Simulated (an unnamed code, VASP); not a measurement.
# HfO2 in two plane-wave programs

One calculation is typed for both programs; each brings its own data sets. How far apart do they land? The cell is taken from a series of runs on this material, whose earlier steps may have relaxed, scaled, displaced or heated it; both programs get it as it stands.

Method: plane waves, with VASP 6.6.1 beside it; PBEsol, in the unnamed code.

## Step 1: Set-up

It takes space group I4/mmm (No. 139, tetragonal). The conventional cell has a = 3.710 Å, b = 3.710 Å, c = 4.979 Å, α = 90.00°, β = 90.00°, γ = 90.00°. Nearest to O lie 4 Hf at 2.23 Å. Nearest to Hf lie 8 O at 2.23 Å. Farther neighbours and most contacts between anions are not listed.

## Step 2: VASP: zone-centre phonons, PBEsol

Second derivatives magnify differences that forces hide, and they need a tight electronic threshold.

Lines of VASP's logs that name or quote its potential files are left out.

The input, INCAR:

```
SYSTEM = HfO2
PREC = Accurate
ENCUT = 600
EDIFF = 1E-08
NELM = 120
ISMEAR = 0
SIGMA = 0.01
LREAL = .FALSE.
ALGO = Normal
GGA = PS
NBANDS = 17
LASPH = .TRUE.
LORBIT = 11
LWAVE = .FALSE.
LCHARG = .FALSE.
ISIF = 2
IBRION = 8
LEPSILON = .TRUE.
GGA_COMPAT = .FALSE.
EFERMI = MIDGAP
KPAR = 2
```

The input, POSCAR:

```
HfO2
1.0
    0.0000000000      2.6231446312      2.4893661322
    2.6231446312      0.0000000000      2.4893661322
    2.6231446312      2.6231446312      0.0000000000
O Hf
2 1
Direct
    0.2500000000      0.2500000000      0.2500000000
    0.7500000000      0.7500000000      0.7500000000
    0.0000000000      0.0000000000      0.0000000000
```

The input, KPOINTS:

```
Automatic mesh
0
Gamma
8 8 8
0 0 0
```

Potentials, in the order of the species: O and Hf_pv (PBE family, release 64).

Command:

```console
> mpirun -np 2 vasp_std
```

Numbers of over 12 decimals in the logs are rounded to 6 here.

Log:

```text
[banner, memory and clock lines left out]
running    2 mpi-ranks, on    1 nodes
 distrk:  each k-point on    1 cores,    2 groups
 distr:  one band on    1 cores,    1 groups

 POSCAR found type information on POSCAR O Hf
 POSCAR found :  2 types and       3 ions
|                                                                             |
|               ----> ADVICE to this user running VASP <----                  |
|                                                                             |
|     You enforced a specific xc type in the INCAR file but a different       |
|     [... a line on the potential file left out ...]
|     I HOPE YOU KNOW WHAT YOU ARE DOING!                                     |
|                                                                             |

 LDA part: xc-table for (Slater+PW92), standard interpolation
 POSCAR, INCAR and KPOINTS ok, starting setup
 FFT: planning ... GRIDC
 FFT: planning ... GRID_SOFT
 FFT: planning ... GRID
 WAVECAR not read
 entering main loop
       N       E                     dE             d eps       ncg     rms          rms(c)
DAV:   1     0.100752165669E+03    0.10075E+03   -0.13772E+04  2006   0.142E+03
DAV:   2    -0.323698667243E+02   -0.13312E+03   -0.12969E+03  2628   0.313E+02
DAV:   3    -0.367558906697E+02   -0.43860E+01   -0.43764E+01  2385   0.510E+01
DAV:   4    -0.367818377699E+02   -0.25947E-01   -0.25940E-01  2613   0.435E+00
DAV:   5    -0.367820070641E+02   -0.16929E-03   -0.16928E-03  2437   0.328E-01    0.440E+01
DAV:   6    -0.316191349655E+02    0.51629E+01   -0.21811E+01  2083   0.319E+01    0.392E+01
DAV:   7    -0.314634981740E+02    0.15564E+00   -0.77815E-01  2236   0.736E+00    0.276E+01
DAV:   8    -0.314244162776E+02    0.39082E-01   -0.36546E-01  2027   0.552E+00    0.845E+00
DAV:   9    -0.313991223895E+02    0.25294E-01   -0.70149E-02  2055   0.234E+00    0.250E+00
DAV:  10    -0.313991573389E+02   -0.34949E-04   -0.33865E-03  2394   0.445E-01    0.169E-01
DAV:  11    -0.313991358462E+02    0.21493E-04   -0.17721E-04  2239   0.105E-01    0.180E-01
DAV:  12    -0.313991422094E+02   -0.63632E-05   -0.31746E-05  2340   0.403E-02    0.368E-02
DAV:  13    -0.313991426780E+02   -0.46859E-06   -0.86904E-07  2467   0.779E-03    0.919E-03
DAV:  14    -0.313991427884E+02   -0.11035E-06   -0.93791E-08  2276   0.236E-03    0.324E-03
DAV:  15    -0.313991427660E+02    0.22403E-07   -0.56160E-09  1669   0.520E-04    0.532E-04
DAV:  16    -0.313991427624E+02    0.35843E-08   -0.78285E-10  1071   0.211E-04
   1 F= -.31399143E+02 E0= -.31399143E+02  d E =0.000000E+00
 Linear response reoptimize wavefunctions to high precision
DAV:   1    -0.313991427638E+02   -0.14545E-08   -0.11825E-10  1133   0.903E-05
DAV:   2    -0.313991427638E+02   -0.65938E-11   -0.10510E-11  1051   0.257E-05
 Linear response G [H, r] |phi>, progress :
  Direction:   1
       N       E                     dE             d eps       ncg     rms
RMM:   1    -0.891506224037E+02   -0.89151E+02    0.69956E+02  2923   0.189E+02
RMM:   2    -0.898449086729E+02   -0.69429E+00   -0.20108E+01  3198   0.296E+01
RMM:   3    -0.898863335736E+02   -0.41425E-01   -0.10217E+00  3968   0.414E+00
RMM:   4    -0.898917918813E+02   -0.54583E-02   -0.62566E-02  4083   0.927E-01
RMM:   5    -0.898926322522E+02   -0.84037E-03   -0.58094E-03  4169   0.219E-01
RMM:   6    -0.898926713905E+02   -0.39138E-04   -0.42474E-04  4112   0.512E-02
RMM:   7    -0.898926736109E+02   -0.22203E-05    0.14806E-05  4116   0.127E-02
RMM:   8    -0.898926736992E+02   -0.88305E-07    0.30271E-04  3768   0.364E-03
RMM:   9    -0.898926734759E+02    0.22327E-06    0.23299E-04  3480   0.127E-03
RMM:  10    -0.898926737564E+02   -0.28053E-06    0.11501E-04  3245   0.532E-04
RMM:  11    -0.898926735441E+02    0.21233E-06    0.53031E-05  2854   0.323E-04
RMM:  12    -0.898926737292E+02   -0.18506E-06   -0.32632E-05  2418   0.252E-04
RMM:  13    -0.898926739507E+02   -0.22157E-06   -0.50231E-05  2245   0.230E-04
RMM:  14    -0.898926739604E+02   -0.96779E-08   -0.94350E-05  2131   0.218E-04
RMM:  15    -0.898926739780E+02   -0.17634E-07   -0.79169E-05  2050   0.217E-04
RMM:  16    -0.898926739469E+02    0.31145E-07   -0.10562E-04  1975   0.213E-04
 Linear response G [H, r] |phi>, progress :
  Direction:   2
       N       E                     dE             d eps       ncg     rms
RMM:   1    -0.866620389104E+02   -0.86662E+02    0.67551E+02  2948   0.186E+02
RMM:   2    -0.883907060250E+02   -0.17287E+01   -0.17809E+01  3230   0.280E+01
RMM:   3    -0.884221462676E+02   -0.31440E-01   -0.86616E-01  3944   0.394E+00
RMM:   4    -0.884257940935E+02   -0.36478E-02   -0.59920E-02  4061   0.907E-01
RMM:   5    -0.884263333259E+02   -0.53923E-03   -0.57659E-03  4144   0.221E-01
RMM:   6    -0.884263900049E+02   -0.56679E-04   -0.51084E-04  4103   0.516E-02
[...]
Direction:   2
       N       E                     dE             d eps       ncg     rms          rms(c)
RMM:   1    -0.438959794311E+00   -0.43896E+00   -0.19486E+00  6756   0.403E+00
RMM:   2    -0.445358814323E+00   -0.63990E-02   -0.13986E-02  5214   0.705E-01    0.153E+00
RMM:   3    -0.437945438758E+00    0.74134E-02   -0.67859E-03  4978   0.610E-01    0.829E-01
RMM:   4    -0.452175344504E+00   -0.14230E-01   -0.91287E-03  5312   0.716E-01    0.147E-01
[...]
RMM:   4    -0.365837465910E+00   -0.20219E-02   -0.65613E-04  7574   0.169E-01    0.411E-02
RMM:   5    -0.365589561800E+00    0.24790E-03   -0.31930E-05  8573   0.330E-02    0.270E-02
RMM:   6    -0.365559719964E+00    0.29842E-04   -0.16022E-06  9210   0.610E-03    0.245E-02
RMM:   7    -0.365557770417E+00    0.19495E-05   -0.11384E-07  9110   0.158E-03    0.147E-02
RMM:   8    -0.365551802870E+00    0.59675E-05   -0.11161E-07  8700   0.302E-03    0.854E-03
RMM:   9    -0.365554972205E+00   -0.31693E-05   -0.37105E-09  9115   0.441E-04    0.347E-03
RMM:  10    -0.365555262252E+00   -0.29005E-06    0.58967E-10  9745   0.122E-04    0.405E-04
RMM:  11    -0.365555044795E+00    0.21746E-06    0.10398E-08  9383   0.566E-05    0.817E-04
RMM:  12    -0.365555067809E+00   -0.23013E-07   -0.93687E-10 10055   0.231E-05    0.168E-04
RMM:  13    -0.365555083581E+00   -0.15773E-07   -0.10328E-08  9683   0.112E-05    0.300E-05
RMM:  14    -0.365555087913E+00   -0.43318E-08   -0.82908E-09  9130   0.705E-06    0.260E-05
 first order change of Fermi-energy  -0.10438E-03
 force on displaced ion       1 direction 1 :  -7.419  -0.000  -0.000
 Born effective charge ion    1 direction 1 :  -2.818   0.000   0.000
 Linear response progress:
  Degree of freedom:   2/  4
       N       E                     dE             d eps       ncg     rms          rms(c)
RMM:   1    -0.374096804768E+00   -0.37410E+00    0.22505E-01  6875   0.369E+00
RMM:   2    -0.362983290011E+00    0.11114E-01   -0.10839E-02  4950   0.652E-01    0.555E-01
RMM:   3    -0.364307957875E+00   -0.13247E-02   -0.75501E-04  4803   0.163E-01    0.347E-01
RMM:   4    -0.366334229720E+00   -0.20263E-02   -0.56249E-04  4765   0.156E-01    0.358E-02
RMM:   5    -0.366093632301E+00    0.24060E-03   -0.28994E-05  5242   0.312E-02    0.250E-02
RMM:   6    -0.366072698914E+00    0.20933E-04   -0.14054E-06  5740   0.597E-03    0.223E-02
RMM:   7    -0.366071625402E+00    0.10735E-05   -0.78346E-08  5716   0.147E-03    0.144E-02
RMM:   8    -0.366069343508E+00    0.22819E-05   -0.14626E-07  5372   0.329E-03    0.871E-03
RMM:   9    -0.366072730194E+00   -0.33867E-05   -0.26340E-09  5567   0.497E-04    0.337E-03
RMM:  10    -0.366073368758E+00   -0.63856E-06    0.61512E-09  5865   0.153E-04    0.480E-04
RMM:  11    -0.366073064430E+00    0.30433E-06    0.55864E-08  5786   0.632E-05    0.814E-04
RMM:  12    -0.366073015185E+00    0.49246E-07    0.15261E-08  5927   0.232E-05    0.171E-04
RMM:  13    -0.366073011472E+00    0.37130E-08   -0.82380E-09  5879   0.117E-05    0.584E-05
 first order change of Fermi-energy   0.19411E-03
 force on displaced ion       1 direction 3 :  -0.000  -0.000 -10.593
 Born effective charge ion    1 direction 3 :   0.000   0.000  -2.640
 Linear response progress:
  Degree of freedom:   3/  4
       N       E                     dE             d eps       ncg     rms          rms(c)
RMM:   1    -0.234187601646E+00   -0.23419E+00    0.21365E+00  3935   0.970E+00
RMM:   2    -0.228396281025E+00    0.57913E-02   -0.28773E-02  4864   0.116E+00    0.709E-01
RMM:   3    -0.227476930250E+00    0.91935E-03   -0.10109E-03  5899   0.161E-01    0.374E-01
RMM:   4    -0.226767674959E+00    0.70926E-03   -0.12958E-04  6384   0.694E-02    0.177E-01
RMM:   5    -0.226352735628E+00    0.41494E-03   -0.24215E-05  6346   0.352E-02    0.178E-02
RMM:   6    -0.226362573671E+00   -0.98380E-05   -0.32118E-06  6653   0.101E-02    0.152E-02
RMM:   7    -0.226367694610E+00   -0.51209E-05   -0.76570E-07  7295   0.267E-03    0.118E-02
RMM:   8    -0.226363486258E+00    0.42084E-05   -0.41745E-06  6181   0.130E-03    0.214E-03
RMM:   9    -0.226362886644E+00    0.59961E-06   -0.46313E-06  7413   0.423E-04    0.787E-04
RMM:  10    -0.226363356110E+00   -0.46947E-06   -0.29452E-06  6702   0.167E-04    0.126E-04
RMM:  11    -0.226363410610E+00   -0.54500E-07   -0.16549E-06  7086   0.703E-05    0.203E-04
RMM:  12    -0.226363402763E+00    0.78467E-08   -0.90620E-07  7372   0.336E-05    0.881E-05
RMM:  13    -0.226363414162E+00   -0.11399E-07   -0.52227E-07  6758   0.179E-05    0.444E-06
RMM:  14    -0.226363420099E+00   -0.59370E-08   -0.28568E-07  5661   0.104E-05    0.892E-07
RMM:  15    -0.226363424492E+00   -0.43923E-08   -0.15663E-07  4905   0.699E-06    0.839E-06
RMM:  16    -0.226363425734E+00   -0.12426E-08   -0.83668E-08  4390   0.519E-06    0.594E-06
 first order change of Fermi-energy   0.18669E-03
 force on displaced ion       3 direction 1 :  -1.918   0.000   0.000
 Born effective charge ion    3 direction 1 :   5.636   0.000   0.000
 Linear response progress:
  Degree of freedom:   4/  4
       N       E                     dE             d eps       ncg     rms          rms(c)
RMM:   1    -0.234267015962E+00   -0.23427E+00    0.20841E+00  2496   0.952E+00
RMM:   2    -0.229082486609E+00    0.51845E-02   -0.29004E-02  3024   0.115E+00    0.638E-01
RMM:   3    -0.228215595676E+00    0.86689E-03   -0.96475E-04  3571   0.155E-01    0.327E-01
RMM:   4    -0.227553131226E+00    0.66246E-03   -0.11381E-04  3914   0.646E-02    0.164E-01
RMM:   5    -0.227114548303E+00    0.43858E-03   -0.24695E-05  3821   0.365E-02    0.144E-02
RMM:   6    -0.227119864436E+00   -0.53161E-05   -0.29868E-06  4041   0.976E-03    0.127E-02
RMM:   7    -0.227126056945E+00   -0.61925E-05   -0.23831E-07  4395   0.265E-03    0.979E-03
RMM:   8    -0.227122731391E+00    0.33256E-05   -0.82885E-06  3801   0.130E-03    0.133E-03
RMM:   9    -0.227122222459E+00    0.50893E-06   -0.82136E-06  4514   0.426E-04    0.456E-04
RMM:  10    -0.227122701775E+00   -0.47932E-06   -0.48357E-06  4096   0.165E-04    0.176E-04
RMM:  11    -0.227122795947E+00   -0.94172E-07   -0.25988E-06  4298   0.690E-05    0.193E-04
RMM:  12    -0.227122802467E+00   -0.65209E-08   -0.13602E-06  4446   0.345E-05    0.677E-05
RMM:  13    -0.227122823170E+00   -0.20702E-07   -0.74937E-07  4060   0.187E-05    0.647E-06
RMM:  14    -0.227122828387E+00   -0.52175E-08   -0.38094E-07  3418   0.112E-05    0.685E-06
RMM:  15    -0.227122831819E+00   -0.34316E-08   -0.20697E-07  2788   0.792E-06    0.638E-06
RMM:  16    -0.227122832890E+00   -0.10715E-08   -0.10273E-07  2562   0.619E-06    0.313E-06
RMM:  17    -0.227122832763E+00    0.12703E-09   -0.51586E-08  2406   0.530E-06    0.213E-06
 first order change of Fermi-energy  -0.26526E-03
 force on displaced ion       3 direction 3 :   0.000   0.000  -2.779
 Born effective charge ion    3 direction 3 :   0.000   0.000   5.279
 Born effective charges drift removed
 Linear response finished
```

[end of part 1 of 2]

[Lines on the potential files, build, host, timing and source positions are cut from VASP's logs without a mark.]

[Logs are printed without paths, hosts, clocks, repeated set-up lines and the standing remarks that a program may print on its own settings, such as how far it seeks lower states.]

[Hosts, paths, dates, database ids (printed as entryN), source tags and the programs' standing remarks are cut or masked in the printed files.]

[VASP runs that did not converge can be left out without a line of their own.]
